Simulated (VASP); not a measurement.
# Be2Ag (Fd-3m) in VASP: single point with PBEsol

Aim: the single point of Be2Ag with PBEsol.

All numbers are computed with VASP 6.6.1; they aren't measurements. Logs are shortened: lines on timing, memory, paths and dates and some standing lists are left out, and cuts for length are marked.

### 1 The cell of the first run

It takes space group Fd-3m (No. 227, cubic). The conventional cell has a = 6.287 Å, b = 6.287 Å, c = 6.287 Å, α = 90.00°, β = 90.00°, γ = 90.00°. Within 2.9 Å of Be (site symmetry -3m) lie 6 Be at 2.22 Å and 6 Ag at 2.61 Å. Within 3.4 Å of Ag (site symmetry -43m) lie 12 Be at 2.61 Å and 4 Ag at 2.72 Å.

### 2 Single point, PBEsol

File INCAR:

```
ALGO = Normal ; EDIFF = 1E-6
ENCUT = 520 ; GGA = PS
ISIF = 2 ; ISMEAR = -1
ISYM = 0 ; LASPH = True
LCHARG = True ; LELF = True
LREAL = False ; LVHAR = True
LWAVE = False ; NBANDS = 24
NELM = 80 ; PREC = Accurate
SIGMA = 0.1
```

File KPOINTS:

```
Automatic mesh
0
Gamma
  4 4 4
  0.5 0.5 0.5
```

File POSCAR:

```
Be2Ag
1.0
    0.0000000000      3.1435000000      3.1435000000
    3.1435000000      0.0000000000      3.1435000000
    3.1435000000      3.1435000000      0.0000000000
Be Ag
4 2
Direct
    0.6250000000      0.6250000000      0.6250000000
    0.1250000000      0.6250000000      0.6250000000
    0.6250000000      0.6250000000      0.1250000000
    0.6250000000      0.1250000000      0.6250000000
    0.0000000000      0.0000000000      0.0000000000
    0.2500000000      0.2500000000      0.2500000000
```

Potentials or basis: VASP PAW PBE potentials, release 64 (Be, Ag).

Started as:

```sh
cat potpaw_PBE.64/Be/POTCAR potpaw_PBE.64/Ag/POTCAR > POTCAR
mpirun -np 1 vasp_std > vasp.out
```

OUTCAR:

```text
EDIFF = 1E-6
   ENCUT = 520
   GGA = PS
   ISIF = 2
   ISMEAR = -1
   ISYM = 0
   LASPH = True
   LREAL = False
   NELM = 80
   PREC = Accurate

 ion  position               nearest neighbor table
   1  0.625  0.625  0.625-   2 2.22   3 2.22   4 2.22   3 2.22   4 2.22   2 2.22   6 2.61   5 2.61
                             6 2.61   5 2.61   6 2.61   5 2.61
   2  0.125  0.625  0.625-   1 2.22   3 2.22   4 2.22   1 2.22   3 2.22   4 2.22   5 2.61   6 2.61
                             5 2.61   5 2.61   6 2.61   6 2.61
   3  0.625  0.625  0.125-   1 2.22   1 2.22   2 2.22   4 2.22   4 2.22   2 2.22   6 2.61   5 2.61
                             6 2.61   5 2.61   6 2.61   5 2.61
   4  0.625  0.125  0.625-   1 2.22   3 2.22   1 2.22   2 2.22   3 2.22   2 2.22   5 2.61   6 2.61
                             5 2.61   6 2.61   6 2.61   5 2.61
   5  0.000  0.000  0.000-   1 2.61   3 2.61   4 2.61   1 2.61   2 2.61   3 2.61   1 2.61   2 2.61
                             4 2.61   2 2.61   3 2.61   4 2.61   6 2.72   6 2.72   6 2.72   6 2.72
   6  0.250  0.250  0.250-   2 2.61   3 2.61   4 2.61   1 2.61   2 2.61   4 2.61   1 2.61   2 2.61
                             3 2.61   1 2.61   3 2.61   4 2.61   5 2.72   5 2.72   5 2.72   5 2.72

IMPORTANT INFORMATION: All symmetrisations will be switched off!
NOSYMM: (Re-)initialisation of all symmetry stuff for point group C_1.

----------------------------------------------------------------------------------------

                                     Primitive cell

  volume of cell :      62.1256

  direct lattice vectors                    reciprocal lattice vectors
     0.000000000  3.143500000  3.143500000    -0.159058374  0.159058374  0.159058374
     3.143500000  0.000000000  3.143500000     0.159058374 -0.159058374  0.159058374
     3.143500000  3.143500000  0.000000000     0.159058374  0.159058374 -0.159058374

  length of vectors
     4.445580333  4.445580333  4.445580333     0.275497186  0.275497186  0.275497186

  position of ions in fractional coordinates (direct lattice)
     0.625000000  0.625000000  0.625000000
     0.125000000  0.625000000  0.625000000
     0.625000000  0.625000000  0.125000000
     0.625000000  0.125000000  0.625000000
     0.000000000  0.000000000  0.000000000
     0.250000000  0.250000000  0.250000000

  ion indices of the primitive-cell ions
   primitive index   ion index
                 1           1
                 2           2
                 3           3
                 4           4
                 5           5
                 6           6

----------------------------------------------------------------------------------------

 KPOINTS: Automatic mesh

Automatic generation of k-mesh.
 Grid dimensions read from file:
 generate k-points for:    4    4    4

 Generating k-lattice:

  Cartesian coordinates                     Fractional coordinates (reciprocal lattice)
    -0.039764594  0.039764594  0.039764594     0.250000000  0.000000000  0.000000000
     0.039764594 -0.039764594  0.039764594     0.000000000  0.250000000  0.000000000
     0.039764594  0.039764594 -0.039764594     0.000000000  0.000000000  0.250000000

  Length of vectors
     0.068874296  0.068874296  0.068874296

  Shift w.r.t. Gamma in fractional coordinates (k-lattice)
     0.500000000  0.500000000  0.500000000

 Subroutine IBZKPT returns following result:
 ===========================================

 Found    128 irreducible k-points:

 Following reciprocal coordinates:
            Coordinates               Weight
  0.125000  0.125000  0.125000      2.000000
  0.125000  0.000000  0.000000      2.000000
  0.000000  0.000000 -0.125000      2.000000
  0.000000  0.125000  0.000000      2.000000
  0.375000  0.125000  0.125000      2.000000
  0.125000  0.375000  0.125000      2.000000
[... 16 lines left out ...]
  0.000000  0.500000 -0.125000      2.000000
  0.500000  0.000000 -0.125000      2.000000
 [... further k-points ...]
   k-points           NKPTS =    128   k-points in BZ     NKDIM =    128   number of bands    NBANDS=     24
   number of dos      NEDOS =    301   number of ions     NIONS =      6
   total plane-waves  NPLWV =  46656
   dimension x,y,z NGX =    36 NGY =   36 NGZ =   36
   dimension x,y,z NGXF=    72 NGYF=   72 NGZF=   72
   ions per type =               4   2
   NGX,Y,Z   is equivalent  to a cutoff of  13.46, 13.46, 13.46 a.u.
   NGXF,Y,Z  is equivalent  to a cutoff of  26.92, 26.92, 26.92 a.u.
 SYSTEM =  unknown system
   PREC   = accura    normal or accurate (medium, high low for compatibility)
   ISTART =      0    job   : 0-new  1-cont  2-samecut
   ICHARG =      2    charge: 1-file 2-atom 10-const
   ISPIN  =      1    spin polarized calculation?
   LNONCOLLINEAR =      F non collinear calculations
   LSORBIT =      F    spin-orbit coupling
   LASPH  =      T    aspherical Exc in radial PAW
   ENCUT  =  520.0 eV  38.22 Ry    6.18 a.u.   8.27  8.27  8.27*2*pi/ulx,y,z
   NELM   =     80;   NELMIN=  2; NELMDL= -5     # of ELM steps
   EDIFF  = 0.1E-05   stopping-criterion for ELM
   LREAL  =      F    real-space projection
   EDIFFG = 0.1E-04   stopping-criterion for IOM
   NSW    =      0    number of steps for IOM
   IBRION =     -1    ionic relax: 0-MD 1-quasi-New 2-CG
   NFREE  =      0    steps in history (QN), initial steepest desc. (CG)
   ISIF   =      2    stress and relaxation
   ISYM   =      0    0-nonsym 1-usesym 2-fastsym
   POTIM  = 0.5000    time-step for ionic-motion
   TEBEG  =    0.0;   TEEND  =   0.0 temperature during run
   PSTRESS=    0.0 pullay stress
   NELECT =      30.0000    total number of electrons
   NUPDOWN=      -1.0000    fix difference up-down
   EMIN   =  10.00;   EMAX   =-10.00  energy-range for DOS
   EFERMI =   0.00;   METHOD = LEGACY
   ISMEAR =    -1;   SIGMA  =   0.10  broadening in eV -4-tet -1-fermi 0-gaus
   EFERMI_NEDOS =   21; number of points for ismear=-14 and -15
   IALGO  =     38    algorithm
   IMIX   =      4    mixing-type and parameters
     AMIX     =   0.40;   BMIX     =  1.00
     AMIX_MAG =   1.60;   BMIX_MAG =  1.00
  volume/ion in A,a.u.               =      10.35        69.87
  Fermi-wavevector in a.u.,A,eV,Ry     =   1.284375  2.427116 22.444425  1.649619
  Thomas-Fermi vector in A             =   2.416572
   LORBIT       =      0    0 simple, 1 ext, 2 COOP (PROOUT), +10 PAW based schemes
   GGA     = PS    functional components
   LHFCALC =     F    Hartree Fock is set to
   AEXX    =    0.0000 exact exchange contribution
   IVDW    =     0    specifies the selected vdW correction
   LEPSILON=     F    determine dielectric tensor
   LRPA    =     F    only Hartree local field effects (RPA)
 non-spin polarized calculation
  energy-cutoff  :      520.00
  volume of cell :       62.13
 maximum number of plane-waves:      1696
 NGX is ok and might be reduce to    36
   NGX = 17   NGY = 17   NGZ = 17

 number of electron      30.0000004 magnetization

 Free energy of the ion-electron system (eV)
  ---------------------------------------------------
  ext. energy  EPLUGINS =         0.00000000
  ---------------------------------------------------
  free energy    TOTEN  =       -22.77591503 eV

  energy without entropy =      -22.73596490  energy(sigma->0) =      -22.75593997

 E-fermi :   8.7201     XC(G=0): -11.8620

 val. band max:        8.5946275992   @ k =   0.1250   0.3750   0.3750
 cond. band min:       8.7222201445   @ k =  -0.1250  -0.2500  -0.2500
 fundamental gap:      0.1275925453
 Fermi energy:         8.7201307495

 k-point     1 :       0.1250    0.1250    0.1250
  band No.  band energies     occupation
      1      -1.5207      2.00000
      2       1.6354      2.00000
      3       1.6354      2.00000
      4       2.1007      2.00000
      5       2.2034      2.00000
      6       2.2034      2.00000
[... 16 lines left out ...]
     23      15.4172      0.00000
     24      15.4172      0.00000

 k-point     2 :       0.1250    0.0000    0.0000
  band No.  band energies     occupation
      1      -1.5207      2.00000
      2       1.6354      2.00000
      3       1.6354      2.00000
      4       2.1007      2.00000
      5       2.2034      2.00000
      6       2.2034      2.00000
[... 16 lines left out ...]
     23      15.4172      0.00000
     24      15.4172      0.00000

 k-point     3 :       0.0000    0.0000   -0.1250
  band No.  band energies     occupation
      1      -1.5207      2.00000
      2       1.6354      2.00000
      3       1.6354      2.00000
      4       2.1007      2.00000
      5       2.2034      2.00000
      6       2.2034      2.00000
[... 16 lines left out ...]
     23      15.4172      0.00000
     24      15.4172      0.00000

 k-point     4 :       0.0000    0.1250    0.0000
  band No.  band energies     occupation
      1      -1.5207      2.00000
      2       1.6354      2.00000
      3       1.6354      2.00000
      4       2.1007      2.00000
      5       2.2034      2.00000
      6       2.2034      2.00000
[... 16 lines left out ...]
     23      15.4172      0.00000
     24      15.4172      0.00000

 k-point     5 :       0.3750    0.1250    0.1250
  band No.  band energies     occupation
      1      -0.6978      2.00000
      2       1.5870      2.00000
      3       1.6004      2.00000
      4       1.8106      2.00000
      5       2.1508      2.00000
      6       2.3506      2.00000
[... 451 lines left out ...]
 k-point    22 :       0.1250    0.5000    0.0000
  band No.  band energies     occupation
      1       0.3259      2.00000
      2       0.8442      2.00000
      3       1.6206      2.00000
      4       1.8045      2.00000
      5       2.1356      2.00000
      6       2.2927      2.00000
[... 16 lines left out ...]
     23      16.6323      0.00000
     24      18.5813      0.00000

 k-point    23 :       0.0000    0.5000   -0.1250
  band No.  band energies     occupation
      1       0.3259      2.00000
      2       0.8442      2.00000
      3       1.6206      2.00000
      4       1.8045      2.00000
      5       2.1356      2.00000
      6       2.2927      2.00000
[... 16 lines left out ...]
     23      16.6323      0.00000
     24      18.5813      0.00000

 k-point    24 :       0.5000    0.0000   -0.1250
  band No.  band energies     occupation
      1       0.3259      2.00000
      2       0.8442      2.00000
      3       1.6206      2.00000
      4       1.8045      2.00000
      5       2.1356      2.00000
      6       2.2927      2.00000
[... 16 lines left out ...]
     23      16.6323      0.00000
     24      18.5813      0.00000

 [... further k-points ...]

------------------------ aborting loop because EDIFF is reached ----------------------------------------

  FORCE on cell =-STRESS in cart. coord.  units (eV):
  Direction    XX          YY          ZZ          XY          YZ          ZX
  --------------------------------------------------------------------------------------
  -------------------------------------------------------------------------------------
  Total        1.5256161      1.5256156      1.5256171      0.0000028     -0.0000000      0.0000041
  in kB       39.3446293     39.3446157     39.3446552      0.0000720     -0.0000004      0.0001055
  external PRESSURE =      39.3446334 kB  Pullay stress =       0.0000000 kB

 VOLUME and BASIS-vectors are now :
 -----------------------------------------------------------------------------
  energy-cutoff  :      520.00
  volume of cell :       62.13
      direct lattice vectors                 reciprocal lattice vectors
     0.000000000  3.143500000  3.143500000    -0.159058374  0.159058374  0.159058374
     3.143500000  0.000000000  3.143500000     0.159058374 -0.159058374  0.159058374
     3.143500000  3.143500000  0.000000000     0.159058374  0.159058374 -0.159058374

 POSITION                                       TOTAL-FORCE (eV/Angst)
 -----------------------------------------------------------------------------------
      3.92937      3.92937      3.92937        -0.000000      0.000000     -0.000000
      3.92937      2.35763      2.35763        -0.000000     -0.000000     -0.000000
      2.35763      2.35763      3.92937        -0.000000     -0.000000     -0.000000
      2.35763      3.92937      2.35763        -0.000000      0.000000     -0.000000
      0.00000      0.00000      0.00000        -0.000000     -0.000000      0.000000
      1.57175      1.57175      1.57175         0.000001      0.000000      0.000000
 -----------------------------------------------------------------------------------
    total drift:                                0.000000     -0.000000      0.000000

  FREE ENERGIE OF THE ION-ELECTRON SYSTEM (eV)
  ---------------------------------------------------
  free  energy   TOTEN  =       -22.7759150311 eV

  energy  without entropy=      -22.7359649031  energy(sigma->0) =      -22.75593997
```

Wall time 6.4 min (1 thread of AMD EPYC 7R43 (Zen 3), shared host); peak memory 0.27 GiB.

Results:

```
Free energy            : -22.7759 eV
Pressure               : 3.9 GPa
Band gap on the k mesh : zero (band 15 reaches 8.92 eV, above the bottom of band 16 at 8.01 eV)
```

Levels at points of the mesh, in eV from the Fermi level:
```tsv
k point	band 12	band 13	band 14	band 15	band 16	band 17	band 18	band 19
(0.12, 0.12, 0.12)	-3.51	-0.77	0.20	0.20	2.98	3.12	3.12	3.86
```

Caveat: the k points lie up to 0.43 Å⁻¹ apart; the PAW data sets were made with another functional, which shifts forces and pressure a little.
